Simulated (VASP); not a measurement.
# BaTlO3 (Pm-3m) in VASP: single point with PBEsol

Aim: the single point of BaTlO3 with PBEsol.

Everything below comes from runs of VASP 6.6.1. Logs are shortened: lines on timing, memory, paths and dates and some standing lists are left out, and cuts for length are marked.

## (1) The cell of the first run

It takes space group Pm-3m (No. 221, cubic). The conventional cell has a = 4.350 Å, b = 4.350 Å, c = 4.350 Å, α = 90.00°, β = 90.00°, γ = 90.00°. Within 4.0 Å of Ba (site symmetry m-3m) lie 12 O at 3.08 Å and 8 Tl at 3.77 Å. Tl (site symmetry m-3m) has 6 O at 2.18 Å within 2.9 Å. Within 2.9 Å of O (site symmetry 4/mmm) lie 2 Tl at 2.18 Å.

## (2) Single point, PBEsol

The input, INCAR:

```
SYSTEM = BaTlO3
  PREC = Accurate
  ENCUT = 520
  EDIFF = 1E-7
  ISMEAR = -1
  SIGMA = 0.1
  LREAL = .FALSE.
  LASPH = .TRUE.
  NELM = 100
  ALGO = Normal
  ISIF = 2
  LWAVE = .FALSE.
  LCHARG = .FALSE.
  GGA = PS
  NBANDS = 28
```

The input, KPOINTS:

```
Automatic mesh
0
G
  4 4 4
  0 0 0
```

The input, POSCAR:

```
BaTlO3
1.0
    4.3502420000      0.0000000000      0.0000000000
    0.0000000000      4.3502420000      0.0000000000
    0.0000000000      0.0000000000      4.3502420000
Ba Tl O
1 1 3
Direct
    0.0000000000      0.0000000000      0.0000000000
    0.5000000000      0.5000000000      0.5000000000
    0.5000000000      0.5000000000      0.0000000000
    0.5000000000      0.0000000000      0.5000000000
    0.0000000000      0.5000000000      0.5000000000
```

Potentials or basis: VASP PAW PBE potentials, release 64 (Ba_sv, Tl_d, O).

On the command line:

```
$ cat potpaw_PBE.64/Ba_sv/POTCAR potpaw_PBE.64/Tl_d/POTCAR potpaw_PBE.64/O/POTCAR > POTCAR
$ mpirun -np 1 vasp_std > vasp.out
```

OUTCAR:

```text
SYSTEM = BaTlO3
   PREC = Accurate
   ENCUT = 520
   EDIFF = 1E-7
   ISMEAR = -1
   LREAL = .FALSE.
   LASPH = .TRUE.
   NELM = 100
   ISIF = 2
   GGA = PS

 ion  position               nearest neighbor table
   1  0.000  0.000  0.000-   3 3.08   4 3.08   5 3.08   4 3.08   5 3.08   3 3.08   5 3.08   5 3.08
                             3 3.08   4 3.08   4 3.08   3 3.08   2 3.77   2 3.77   2 3.77   2 3.77
   2  0.500  0.500  0.500-   3 2.18   4 2.18   5 2.18   3 2.18   4 2.18   5 2.18   1 3.77   1 3.77
                             1 3.77   1 3.77   1 3.77   1 3.77   1 3.77   1 3.77
   3  0.500  0.500  0.000-   2 2.18   2 2.18   1 3.08   1 3.08   1 3.08   1 3.08
   4  0.500  0.000  0.500-   2 2.18   2 2.18   1 3.08   1 3.08   1 3.08   1 3.08
   5  0.000  0.500  0.500-   2 2.18   2 2.18   1 3.08   1 3.08   1 3.08   1 3.08

  LATTYP: Found a simple cubic cell.
 ALAT       =     4.3502420000

  Lattice vectors:

 A1 = (   4.3502420000,   0.0000000000,   0.0000000000)
 A2 = (   0.0000000000,   4.3502420000,   0.0000000000)
 A3 = (   0.0000000000,   0.0000000000,   4.3502420000)

Analysis of symmetry for initial positions (statically):
=====================================================================
 Subroutine PRICEL returns:
 Original cell was already a primitive cell.

 Routine SETGRP: Setting up the symmetry group for a
 simple cubic supercell.

 Subroutine GETGRP returns: Found 48 space group operations
 (whereof 48 operations were pure point group operations)
 out of a pool of 48 trial point group operations.

The static configuration has the point symmetry O_h .

Analysis of symmetry for dynamics (positions and initial velocities):
=====================================================================
 Subroutine PRICEL returns:
 Original cell was already a primitive cell.

 Routine SETGRP: Setting up the symmetry group for a
 simple cubic supercell.

 Subroutine GETGRP returns: Found 48 space group operations
 (whereof 48 operations were pure point group operations)
 out of a pool of 48 trial point group operations.

The dynamic configuration has the point symmetry O_h .

 Subroutine INISYM returns: Found 48 space group operations
 (whereof 48 operations are pure point group operations),
 and found     1 'primitive' translations

----------------------------------------------------------------------------------------

                                     Primitive cell

  volume of cell :      82.3266

  direct lattice vectors                    reciprocal lattice vectors
     4.350242000  0.000000000  0.000000000     0.229872269  0.000000000  0.000000000
     0.000000000  4.350242000  0.000000000     0.000000000  0.229872269  0.000000000
     0.000000000  0.000000000  4.350242000     0.000000000  0.000000000  0.229872269

  length of vectors
     4.350242000  4.350242000  4.350242000     0.229872269  0.229872269  0.229872269

  position of ions in fractional coordinates (direct lattice)
     0.000000000  0.000000000  0.000000000
     0.500000000  0.500000000  0.500000000
     0.500000000  0.500000000  0.000000000
     0.500000000  0.000000000  0.500000000
     0.000000000  0.500000000  0.500000000

  ion indices of the primitive-cell ions
   primitive index   ion index
                 1           1
                 2           2
                 3           3
                 4           4
                 5           5

----------------------------------------------------------------------------------------

 KPOINTS: Automatic mesh

Automatic generation of k-mesh.
 Grid dimensions read from file:
 generate k-points for:    4    4    4

 Generating k-lattice:

  Cartesian coordinates                     Fractional coordinates (reciprocal lattice)
     0.057468067  0.000000000  0.000000000     0.250000000  0.000000000  0.000000000
     0.000000000  0.057468067  0.000000000     0.000000000  0.250000000  0.000000000
     0.000000000  0.000000000  0.057468067     0.000000000  0.000000000  0.250000000

  Length of vectors
     0.057468067  0.057468067  0.057468067

  Shift w.r.t. Gamma in fractional coordinates (k-lattice)
     0.000000000  0.000000000  0.000000000

 Subroutine IBZKPT returns following result:
 ===========================================

 Found     10 irreducible k-points:

 Following reciprocal coordinates:
            Coordinates               Weight
  0.000000  0.000000  0.000000      1.000000
  0.250000  0.000000  0.000000      6.000000
  0.500000  0.000000  0.000000      3.000000
  0.250000  0.250000  0.000000     12.000000
  0.500000  0.250000  0.000000     12.000000
  0.500000  0.500000  0.000000      3.000000
  0.250000  0.250000  0.250000      8.000000
  0.500000  0.250000  0.250000     12.000000
  0.500000  0.500000  0.250000      6.000000
  0.500000  0.500000  0.500000      1.000000
   k-points           NKPTS =     10   k-points in BZ     NKDIM =     10   number of bands    NBANDS=     28
   number of dos      NEDOS =    301   number of ions     NIONS =      5
   total plane-waves  NPLWV =  32768
   dimension x,y,z NGX =    32 NGY =   32 NGZ =   32
   dimension x,y,z NGXF=    64 NGYF=   64 NGZF=   64
   ions per type =               1   1   3
   NGX,Y,Z   is equivalent  to a cutoff of  12.23, 12.23, 12.23 a.u.
   NGXF,Y,Z  is equivalent  to a cutoff of  24.46, 24.46, 24.46 a.u.
 SYSTEM =  BaTlO3
   PREC   = accura    normal or accurate (medium, high low for compatibility)
   ISTART =      0    job   : 0-new  1-cont  2-samecut
   ICHARG =      2    charge: 1-file 2-atom 10-const
   ISPIN  =      1    spin polarized calculation?
   LNONCOLLINEAR =      F non collinear calculations
   LSORBIT =      F    spin-orbit coupling
   LASPH  =      T    aspherical Exc in radial PAW
   ENCUT  =  520.0 eV  38.22 Ry    6.18 a.u.   8.09  8.09  8.09*2*pi/ulx,y,z
   NELM   =    100;   NELMIN=  2; NELMDL= -5     # of ELM steps
   EDIFF  = 0.1E-06   stopping-criterion for ELM
   LREAL  =      F    real-space projection
   EDIFFG = 0.1E-05   stopping-criterion for IOM
   NSW    =      0    number of steps for IOM
   IBRION =     -1    ionic relax: 0-MD 1-quasi-New 2-CG
   NFREE  =      0    steps in history (QN), initial steepest desc. (CG)
   ISIF   =      2    stress and relaxation
   ISYM   =      2    0-nonsym 1-usesym 2-fastsym
   POTIM  = 0.5000    time-step for ionic-motion
   TEBEG  =    0.0;   TEEND  =   0.0 temperature during run
   PSTRESS=    0.0 pullay stress
   NELECT =      41.0000    total number of electrons
   NUPDOWN=      -1.0000    fix difference up-down
   EMIN   =  10.00;   EMAX   =-10.00  energy-range for DOS
   EFERMI =   0.00;   METHOD = LEGACY
   ISMEAR =    -1;   SIGMA  =   0.10  broadening in eV -4-tet -1-fermi 0-gaus
   EFERMI_NEDOS =   21; number of points for ismear=-14 and -15
   IALGO  =     38    algorithm
   IMIX   =      4    mixing-type and parameters
     AMIX     =   0.40;   BMIX     =  1.00
     AMIX_MAG =   1.60;   BMIX_MAG =  1.00
  volume/ion in A,a.u.               =      16.47       111.11
  Fermi-wavevector in a.u.,A,eV,Ry     =   1.297645  2.452194 22.910627  1.683884
  Thomas-Fermi vector in A             =   2.429025
   LORBIT       =      0    0 simple, 1 ext, 2 COOP (PROOUT), +10 PAW based schemes
   GGA     = PS    functional components
   LHFCALC =     F    Hartree Fock is set to
   AEXX    =    0.0000 exact exchange contribution
   IVDW    =     0    specifies the selected vdW correction
   LEPSILON=     F    determine dielectric tensor
   LRPA    =     F    only Hartree local field effects (RPA)
 non-spin polarized calculation
  energy-cutoff  :      520.00
  volume of cell :       82.33
 maximum number of plane-waves:      2272
   NGX = 17   NGY = 17   NGZ = 17

 number of electron      40.9999973 magnetization

 Free energy of the ion-electron system (eV)
  ---------------------------------------------------
  ext. energy  EPLUGINS =         0.00000000
  ---------------------------------------------------
  free energy    TOTEN  =       -27.06428526 eV

  energy without entropy =      -26.92333648  energy(sigma->0) =      -26.99381087

 E-fermi :   2.5353     XC(G=0): -10.5695

 val. band max:        2.5317941130   @ k =   0.5000   0.5000   0.5000
 cond. band min:       2.9143261253   @ k =   0.0000   0.0000   0.0000
 fundamental gap:      0.3825320124
 Fermi energy:         2.5353447927

 k-point     1 :       0.0000    0.0000    0.0000
  band No.  band energies     occupation
      1     -22.8203      2.00000
      2     -14.3164      2.00000
      3     -13.7145      2.00000
      4     -13.7145      2.00000
      5      -7.9318      2.00000
      6      -7.9318      2.00000
[... 20 lines left out ...]
     27       9.6160      0.00000
     28       9.6160      0.00000

 k-point     2 :       0.2500    0.0000    0.0000
  band No.  band energies     occupation
      1     -22.8043      2.00000
      2     -14.2651      2.00000
      3     -13.7073      2.00000
      4     -13.5991      2.00000
      5      -7.9424      2.00000
      6      -7.9424      2.00000
[... 20 lines left out ...]
     27      10.0592      0.00000
     28      10.0592      0.00000

 k-point     3 :       0.5000    0.0000    0.0000
  band No.  band energies     occupation
      1     -22.7882      2.00000
      2     -14.2674      2.00000
      3     -13.7003      2.00000
      4     -13.3897      2.00000
      5      -7.9823      2.00000
      6      -7.9550      2.00000
[... 20 lines left out ...]
     27      10.4618      0.00000
     28      12.2599      0.00000

 k-point     4 :       0.2500    0.2500    0.0000
  band No.  band energies     occupation
      1     -22.7900      2.00000
      2     -14.1477      2.00000
      3     -13.6240      2.00000
      4     -13.6006      2.00000
      5      -8.0066      2.00000
      6      -7.9084      2.00000
[... 144 lines left out ...]
     27      10.7158      0.00000
     28      12.3461      0.00000

 k-point     9 :       0.5000    0.5000    0.2500
  band No.  band energies     occupation
      1     -22.7520      2.00000
      2     -13.6871      2.00000
      3     -13.4327      2.00000
      4     -13.4327      2.00000
      5      -8.2082      2.00000
      6      -8.2082      2.00000
[... 20 lines left out ...]
     27      11.4618      0.00000
     28      12.7560      0.00000

 k-point    10 :       0.5000    0.5000    0.5000
  band No.  band energies     occupation
      1     -22.7411      2.00000
      2     -13.3957      2.00000
      3     -13.3957      2.00000
      4     -13.3957      2.00000
      5      -8.3942      2.00000
      6      -8.3942      2.00000
[... 20 lines left out ...]
     27      11.2685      0.00000
     28      12.3997      0.00000

------------------------ aborting loop because EDIFF is reached ----------------------------------------

  FORCE on cell =-STRESS in cart. coord.  units (eV):
  Direction    XX          YY          ZZ          XY          YZ          ZX
  --------------------------------------------------------------------------------------
  -------------------------------------------------------------------------------------
  Total       -1.5258797     -1.5258797     -1.5258797     -0.0000000      0.0000000      0.0000000
  in kB      -29.6954981    -29.6954981    -29.6954981     -0.0000000      0.0000000      0.0000000
  external PRESSURE =     -29.6954981 kB  Pullay stress =       0.0000000 kB

 VOLUME and BASIS-vectors are now :
 -----------------------------------------------------------------------------
  energy-cutoff  :      520.00
  volume of cell :       82.33
      direct lattice vectors                 reciprocal lattice vectors
     4.350242000  0.000000000  0.000000000     0.229872269  0.000000000  0.000000000
     0.000000000  4.350242000  0.000000000     0.000000000  0.229872269  0.000000000
     0.000000000  0.000000000  4.350242000     0.000000000  0.000000000  0.229872269

 POSITION                                       TOTAL-FORCE (eV/Angst)
 -----------------------------------------------------------------------------------
      0.00000      0.00000      0.00000         0.000000      0.000000      0.000000
      2.17512      2.17512      2.17512         0.000000      0.000000      0.000000
      2.17512      2.17512      0.00000         0.000000      0.000000      0.000000
      2.17512      0.00000      2.17512         0.000000      0.000000      0.000000
      0.00000      2.17512      2.17512         0.000000      0.000000      0.000000
 -----------------------------------------------------------------------------------
    total drift:                                0.000000     -0.000000     -0.000000

  FREE ENERGIE OF THE ION-ELECTRON SYSTEM (eV)
  ---------------------------------------------------
  free  energy   TOTEN  =       -27.0642852634 eV

  energy  without entropy=      -26.9233364836  energy(sigma->0) =      -26.99381087
```

Wall time 13 s (1 thread of Intel Xeon 6975P-C (Granite Rapids), shared host); peak memory 0.19 GiB.

What came out:

* Free energy: -27.0643 eV
* Pressure: -3.0 GPa
* Band gap on the k mesh: zero (an odd number of electrons rules out a gap without spin polarisation)

Caveat: the k points lie up to 0.36 Å⁻¹ apart, too coarse for converged energies and pressures of a metal; the PAW data sets were made with another functional, which shifts forces and pressure a little; spin-orbit coupling is left out, which moves the levels of the heavy elements; an odd number of electrons without spin polarisation forces a metal; a magnetic or distorted state may lie lower.

The gap in the log of VASP goes by the Fermi energy; the results here count the filled bands.